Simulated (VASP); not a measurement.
A run of VASP 6.6.1:

INCAR

```
PREC = Accurate
ENCUT = 520
EDIFF = 1E-6
ISMEAR = 0
SIGMA = 0.01
LREAL = Auto
LASPH = T
NELM = 100
ALGO = Fast
ISIF = 2
LWAVE = F
LCHARG = F
GGA = PE
NELECT = 256.0
NBANDS = 152
```

The input KPOINTS:

```
Automatic mesh
0
Gamma
  2 2 2
  0.5 0.5 0.5
```

POSCAR

```
Ca16BS16
1.0
   -5.7117999145      5.7117999145      5.7117999145
    5.7117999145     -5.7117999145      5.7117999145
    5.7117999145      5.7117999145     -5.7117999145
Ca S B
16 16 1
Direct
    0.5057859627      0.5057859627      0.0096472083
    0.4903527917      0.7461387544      0.7461387544
    0.5057859627      0.0096472083      0.5057859627
    0.7538612456      0.2500000000     -0.0057859627
    0.5362713615      0.2500000000      0.2500000000
    0.7461387544      0.4903527917      0.7461387544
    0.7461387544      0.7461387544      0.4903527917
   -0.0362713615     -0.0362713615     -0.0362713615
    0.7538612456     -0.0057859627      0.2500000000
   -0.0057859627      0.2500000000      0.7538612456
    0.0096472083      0.5057859627      0.5057859627
    0.2500000000      0.7538612456     -0.0057859627
   -0.0057859627      0.7538612456      0.2500000000
    0.2500000000     -0.0057859627      0.7538612456
    0.2500000000      0.2500000000      0.5362713615
    0.2500000000      0.5362713615      0.2500000000
    0.5012499561      0.7600276029      0.2500000000
    0.5087776467     -0.0012499561     -0.0012499561
    0.5012499561      0.2500000000      0.7600276029
    0.7600276029      0.5012499561      0.2500000000
    0.4546857310      0.4546857310      0.4546857310
    0.7399723971      0.7399723971     -0.0087776467
    0.7399723971     -0.0087776467      0.7399723971
    0.0453142690      0.2500000000      0.2500000000
    0.7600276029      0.2500000000      0.5012499561
   -0.0012499561      0.5087776467     -0.0012499561
   -0.0087776467      0.7399723971      0.7399723971
    0.2500000000      0.0453142690      0.2500000000
   -0.0012499561     -0.0012499561      0.5087776467
    0.2500000000      0.2500000000      0.0453142690
    0.2500000000      0.5012499561      0.7600276029
    0.2500000000      0.7600276029      0.5012499561
    0.2500000000      0.2500000000      0.2500000000
```

Potentials or basis: VASP PAW PBE potentials, release 64 (Ca_sv, S, B).

Run with:

```bash
$ cat potpaw_PBE.64/Ca_sv/POTCAR potpaw_PBE.64/S/POTCAR potpaw_PBE.64/B/POTCAR > POTCAR
$ mpirun -np 1 vasp_std > vasp.out
```

Hardware: 1 thread of Intel(R) Xeon(R) 6975P-C (Granite Rapids) (shared host).

Estimate the wall time of this run.

It took 12 min on 1 thread of Intel(R) Xeon(R) 6975P-C (Granite Rapids) (shared host), peak memory 1.1 GiB. Counts: scf iterations 27, k points 2.
